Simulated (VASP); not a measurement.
# NbTe (P-6m2) in VASP: settings compared, part 3 of 3

VASP 6.6.1. The steps go on from the part before.

## (12) Equation of state, PBEsol, 20.62 Å³/atom (volume scaled by 0.94)

Input file INCAR:

```
PREC = Accurate
ENCUT = 520
EDIFF = 1E-7
ISMEAR = -1
SIGMA = 0.05
LREAL = False
LASPH = True
NELM = 80
ALGO = Normal
ISIF = 2
LWAVE = False
LCHARG = False
GGA = PS
NBANDS = 16
```

Input file KPOINTS:

```
regular mesh
0
Gamma
  8 8 7
```

Input file POSCAR:

```
NbTe
1.0
    3.6273822700      0.0000000000      0.0000000000
   -1.8136911350      3.1414051951      0.0000000000
    0.0000000000      0.0000000000      3.6187977783
Te Nb
1 1
Direct
    0.6666666667      0.3333333333      0.0000000000
    0.0000000000      0.0000000000      0.5000000000
```

Potentials or basis: VASP PAW PBE potentials, release 64 (Te, Nb_sv).

On the command line:

```sh
> cat potpaw_PBE.64/Te/POTCAR potpaw_PBE.64/Nb_sv/POTCAR > POTCAR
> mpirun -np 1 vasp_std > vasp.out
```

It took 21 s on 1 thread of AMD EPYC 7R43 (Zen 3), shared host; peak memory 0.14 GiB.

The run converged. Its results:

```
Free energy            : -14.8960 eV
Pressure               : 2.6 GPa
Band gap on the k mesh : none (metal or under the smearing width)
```

Caveat: the PAW data sets were made with another functional, which shifts forces and pressure a little.

## (13) Equation of state, PBEsol, 21.06 Å³/atom (volume scaled by 0.96)

INCAR is that of step 12.

KPOINTS is that of step 12.

Input file POSCAR:

```
NbTe
1.0
    3.6529280573      0.0000000000      0.0000000000
   -1.8264640286      3.1635284958      0.0000000000
    0.0000000000      0.0000000000      3.6442831093
Te Nb
1 1
Direct
    0.6666666667      0.3333333333      0.0000000000
    0.0000000000      0.0000000000      0.5000000000
```

On the command line:

```sh
> cat potpaw_PBE.64/Te/POTCAR potpaw_PBE.64/Nb_sv/POTCAR > POTCAR
> mpirun -np 1 vasp_std > vasp.out
```

Wall time 20 s (1 thread of AMD EPYC 7R43 (Zen 3), shared host); peak memory 0.14 GiB.

It converged, with:

```
Free energy            : -14.9024 eV
Pressure               : -0.3 GPa
Band gap on the k mesh : none (metal or under the smearing width)
```

Caveat: the PAW data sets were made with another functional, which shifts forces and pressure a little.

## (14) Equation of state, PBEsol, 21.50 Å³/atom (volume scaled by 0.98)

INCAR is that of step 13.

KPOINTS is that of step 13.

Input file POSCAR:

```
NbTe
1.0
    3.6781214607      0.0000000000      0.0000000000
   -1.8390607303      3.1853466232      0.0000000000
    0.0000000000      0.0000000000      3.6694168905
Te Nb
1 1
Direct
    0.6666666667      0.3333333333      0.0000000000
    0.0000000000      0.0000000000      0.5000000000
```

On the command line:

```sh
> cat potpaw_PBE.64/Te/POTCAR potpaw_PBE.64/Nb_sv/POTCAR > POTCAR
> mpirun -np 1 vasp_std > vasp.out
```

It took 22 s on 1 thread of AMD EPYC 7R43 (Zen 3), shared host; peak memory 0.14 GiB.

Results (log left out):

```
Free energy            : -14.8934 eV
Pressure               : -3.0 GPa
Band gap on the k mesh : none (metal or under the smearing width)
```

Caveat: the PAW data sets were made with another functional, which shifts forces and pressure a little.

## (15) Equation of state, PBEsol, 22.37 Å³/atom (volume scaled by 1.02)

INCAR is that of step 14.

KPOINTS is that of step 14.

Input file POSCAR:

```
NbTe
1.0
    3.7274981105      0.0000000000      0.0000000000
   -1.8637490552      3.2281080563      0.0000000000
    0.0000000000      0.0000000000      3.7186766865
Te Nb
1 1
Direct
    0.6666666667      0.3333333333      0.0000000000
    0.0000000000      0.0000000000      0.5000000000
```

Potentials or basis: VASP PAW PBE potentials, release 64 (Te, Nb_sv).

On the command line:

```sh
> cat potpaw_PBE.64/Te/POTCAR potpaw_PBE.64/Nb_sv/POTCAR > POTCAR
> mpirun -np 1 vasp_std > vasp.out
```

Run time: 23 s. Hardware: 1 thread of AMD EPYC 7R43 (Zen 3), shared host; peak memory 0.14 GiB.

It converged, with:

- Free energy: -14.8360 eV
- Pressure: -7.4 GPa
- Band gap on the k mesh: none (metal or under the smearing width)

Caveat: the PAW data sets were made with another functional, which shifts forces and pressure a little.

## (16) Equation of state, PBEsol, 22.81 Å³/atom (volume scaled by 1.04)

INCAR is that of step 15.

KPOINTS is that of step 15.

Input file POSCAR:

```
NbTe
1.0
    3.7517033219      0.0000000000      0.0000000000
   -1.8758516609      3.2490703843      0.0000000000
    0.0000000000      0.0000000000      3.7428246143
Te Nb
1 1
Direct
    0.6666666667      0.3333333333      0.0000000000
    0.0000000000      0.0000000000      0.5000000000
```

On the command line:

```sh
> cat potpaw_PBE.64/Te/POTCAR potpaw_PBE.64/Nb_sv/POTCAR > POTCAR
> mpirun -np 1 vasp_std > vasp.out
```

Wall time 24 s (1 thread of AMD EPYC 7R43 (Zen 3), shared host); peak memory 0.14 GiB.

It converged, with:

* Free energy: -14.7905 eV
* Pressure: -9.3 GPa
* Band gap on the k mesh: none (metal or under the smearing width)

Caveat: the PAW data sets were made with another functional, which shifts forces and pressure a little.

## (17) Equation of state, PBEsol, 23.25 Å³/atom (volume scaled by 1.06)

INCAR is that of step 16.

KPOINTS is that of step 16.

Input file POSCAR:

```
NbTe
1.0
    3.7756001657      0.0000000000      0.0000000000
   -1.8878000828      3.2697656581      0.0000000000
    0.0000000000      0.0000000000      3.7666649043
Te Nb
1 1
Direct
    0.6666666667      0.3333333333      0.0000000000
    0.0000000000      0.0000000000      0.5000000000
```

On the command line:

```sh
> cat potpaw_PBE.64/Te/POTCAR potpaw_PBE.64/Nb_sv/POTCAR > POTCAR
> mpirun -np 1 vasp_std > vasp.out
```

Wall time 24 s (1 thread of AMD EPYC 7R43 (Zen 3), shared host); peak memory 0.14 GiB.

The run converged. Its results:

```yaml
Free_energy: -14.7354 eV
Pressure: -10.9 GPa
Band_gap_on_the_k_mesh: none (metal or under the smearing width)
```

Caveat: the PAW data sets were made with another functional, which shifts forces and pressure a little.

## (18) Single point, PBEsol (atoms moved at random, drawn with an rms of 0.05 Å)

INCAR is that of step 17.

KPOINTS is that of step 17.

Input file POSCAR:

```
NbTe
1.0
    3.7029743866      0.0000000000      0.0000000000
   -1.8514871933      3.2068698884      0.0000000000
    0.0000000000      0.0000000000      3.6942110000
Te Nb
1 1
Direct
    0.6653620000      0.3295180000     -0.0056360000
    0.0006730000     -0.0027150000      0.5068540000
```

Potentials or basis: VASP PAW PBE potentials, release 64 (Te, Nb_sv).

On the command line:

```sh
> cat potpaw_PBE.64/Te/POTCAR potpaw_PBE.64/Nb_sv/POTCAR > POTCAR
> mpirun -np 1 vasp_std > vasp.out
```

OUTCAR:

```text
PREC = Accurate
   ENCUT = 520
   EDIFF = 1E-7
   ISMEAR = -1
   LREAL = False
   LASPH = True
   NELM = 80
   ISIF = 2
   GGA = PS

 ion  position               nearest neighbor table
   1  0.665  0.330  0.994-   2 2.79   2 2.80   2 2.80   2 2.85   2 2.86   2 2.86
   2  0.001  0.997  0.507-   1 2.79   1 2.80   1 2.80   1 2.85   1 2.86   1 2.86

  LATTYP: Found a hexagonal cell.
 ALAT       =     3.7029743866
 C/A-ratio  =     0.9976334196

  Lattice vectors:

[... 641 lines left out ...]
 [... further k-points ...]

------------------------ aborting loop because EDIFF is reached ----------------------------------------

  FORCE on cell =-STRESS in cart. coord.  units (eV):
  Direction    XX          YY          ZZ          XY          YZ          ZX
  --------------------------------------------------------------------------------------
  -------------------------------------------------------------------------------------
  Total       -1.3946862     -1.4360122     -1.4325310      0.0309856      0.0060072      0.0090347
  in kB      -50.9369986    -52.4463138    -52.3191732      1.1316627      0.2193969      0.3299671
  external PRESSURE =     -51.9008285 kB  Pullay stress =       0.0000000 kB

 VOLUME and BASIS-vectors are now :
 -----------------------------------------------------------------------------
  energy-cutoff  :      520.00
  volume of cell :       43.87
      direct lattice vectors                 reciprocal lattice vectors
     3.702974387  0.000000000  0.000000000     0.270053178  0.155915275  0.000000000
    -1.851487193  3.206869888  0.000000000     0.000000000  0.311830550  0.000000000
     0.000000000  0.000000000  3.694211000     0.000000000  0.000000000  0.270693796

 POSITION                                       TOTAL-FORCE (eV/Angst)
 -----------------------------------------------------------------------------------
      1.85372      1.05672      3.67339         0.049209      0.032794      0.423636
     -1.84397      3.19816      1.87243        -0.049209     -0.032794     -0.423636
 -----------------------------------------------------------------------------------
    total drift:                                0.000016     -0.000033     -0.000007

  FREE ENERGIE OF THE ION-ELECTRON SYSTEM (eV)
  ---------------------------------------------------
  free  energy   TOTEN  =       -14.8608185437 eV

  energy  without entropy=      -14.8493450578  energy(sigma->0) =      -14.85508180
```

OSZICAR:

```text
N       E                     dE             d eps       ncg     rms          rms(c)
DAV:   1     0.147347335373E+03    0.14735E+03   -0.96057E+03  7232   0.109E+03
DAV:   2    -0.540262626982E+01   -0.15275E+03   -0.14891E+03  9320   0.364E+02
DAV:   3    -0.151500783216E+02   -0.97475E+01   -0.96217E+01 13496   0.690E+01
DAV:   4    -0.153534688533E+02   -0.20339E+00   -0.20309E+00  8512   0.980E+00
DAV:   5    -0.153606742829E+02   -0.72054E-02   -0.72038E-02 11976   0.184E+00    0.711E+00
DAV:   6    -0.148975967119E+02    0.46308E+00   -0.15095E+00 11224   0.103E+01    0.299E+00
DAV:   7    -0.148702949071E+02    0.27302E-01   -0.76375E-02  8576   0.200E+00    0.159E+00
DAV:   8    -0.148609019130E+02    0.93930E-02   -0.21835E-02 10256   0.935E-01    0.198E-01
DAV:   9    -0.148608227714E+02    0.79142E-04   -0.18192E-03  9560   0.336E-01    0.128E-01
DAV:  10    -0.148608217212E+02    0.10502E-05   -0.27315E-04 10352   0.169E-01    0.212E-02
DAV:  11    -0.148608188286E+02    0.28927E-05   -0.23892E-05 11432   0.478E-02    0.155E-02
DAV:  12    -0.148608185611E+02    0.26748E-06   -0.10187E-06  9080   0.989E-03    0.164E-03
DAV:  13    -0.148608185437E+02    0.17405E-07   -0.66273E-08  6616   0.203E-03
   1 F= -.14860819E+02 E0= -.14855082E+02  d E =-.114735E-01
```

It took 1.7 min on 1 thread of AMD EPYC 7R43 (Zen 3), shared host; peak memory 0.25 GiB.

Results:

| Property | Result |
| --- | --- |
| Free energy | -14.8608 eV |
| Pressure | -5.2 GPa |
| Largest force | 0.428 eV/Å |
| Band gap on the k mesh | none (metal or under the smearing width) |

Forces in eV/Å, atoms in the order of the input:
```
Te   0.049  0.033  0.424
Nb  -0.049 -0.033 -0.424
```

Caveat: the PAW data sets were made with another functional, which shifts forces and pressure a little.

## (19) Equation of state, PBEsol

Potentials or basis: VASP PAW PBE potentials, release 64 (Te, Nb_sv).

This step only gathers the single runs of the series.

Results:

```yaml
Equilibrium_volume: 21.01 Å³/atom
Bulk_modulus_at_fixed_shape_and_positions: 136 GPa
Pressure_derivative_of_the_bulk_modulus: 4.7
```

Energy against volume, from the lowest point:
| volume (Å³/atom) | energy (meV/atom) |
| --- | --- |
| 20.618 | 3.19 |
| 21.057 | 0.00 |
| 21.496 | 4.48 |
| 21.934 | 15.80 |
| 22.373 | 33.17 |
| 22.812 | 55.95 |
| 23.250 | 83.50 |

Caveat: the cell was scaled at fixed shape and fractional positions, which overstates the stiffness of a crystal with free parameters, most of all of layers and chains; the PAW data sets were made with another functional, which shifts forces and pressure a little. The run has no spin-orbit coupling, so splittings on Te are missing.

## (20) The runs side by side

| task | level | cell | ladder | gap on the mesh (eV) | pressure (GPa) | V0 of scaled cells (Å³/atom) | B0 (GPa) | largest force (eV/Å) |
| --- | --- | --- | --- | --- | --- | --- | --- | --- |
| single point | PBE | as given | - | none | -0.8 | - | - | - |
| single point | PBE | atoms moved at random, drawn with an rms of 0.05 Å | - | none | -0.7 | - | - | 0.45 |
| equation of state | PBE | as given | - | - | - | 21.79 | 122 | - |
| single point | PBEsol | as given | free | none | -5.3 | - | - | - |
| single point | PBEsol | atoms moved at random, drawn with an rms of 0.05 Å | free | none | -5.2 | - | - | 0.43 |
| equation of state | PBEsol | as given | free | - | - | 21.01 | 136 | - |

Alike in all rows: potentials or basis VASP PAW PBE potentials, release 64 (Te, Nb_sv); no spin polarisation; k mesh 8 × 8 × 7; cutoff (eV) 520; smearing fermi-dirac 0.05 eV.

Caveats: the PAW data sets were made with another functional, which shifts forces and pressure a little (some runs); the cell was scaled at fixed shape and fractional positions, which overstates the stiffness of a crystal with free parameters, most of all of layers and chains (some runs).

Absolute energies hang on the potentials; compare differences alone.
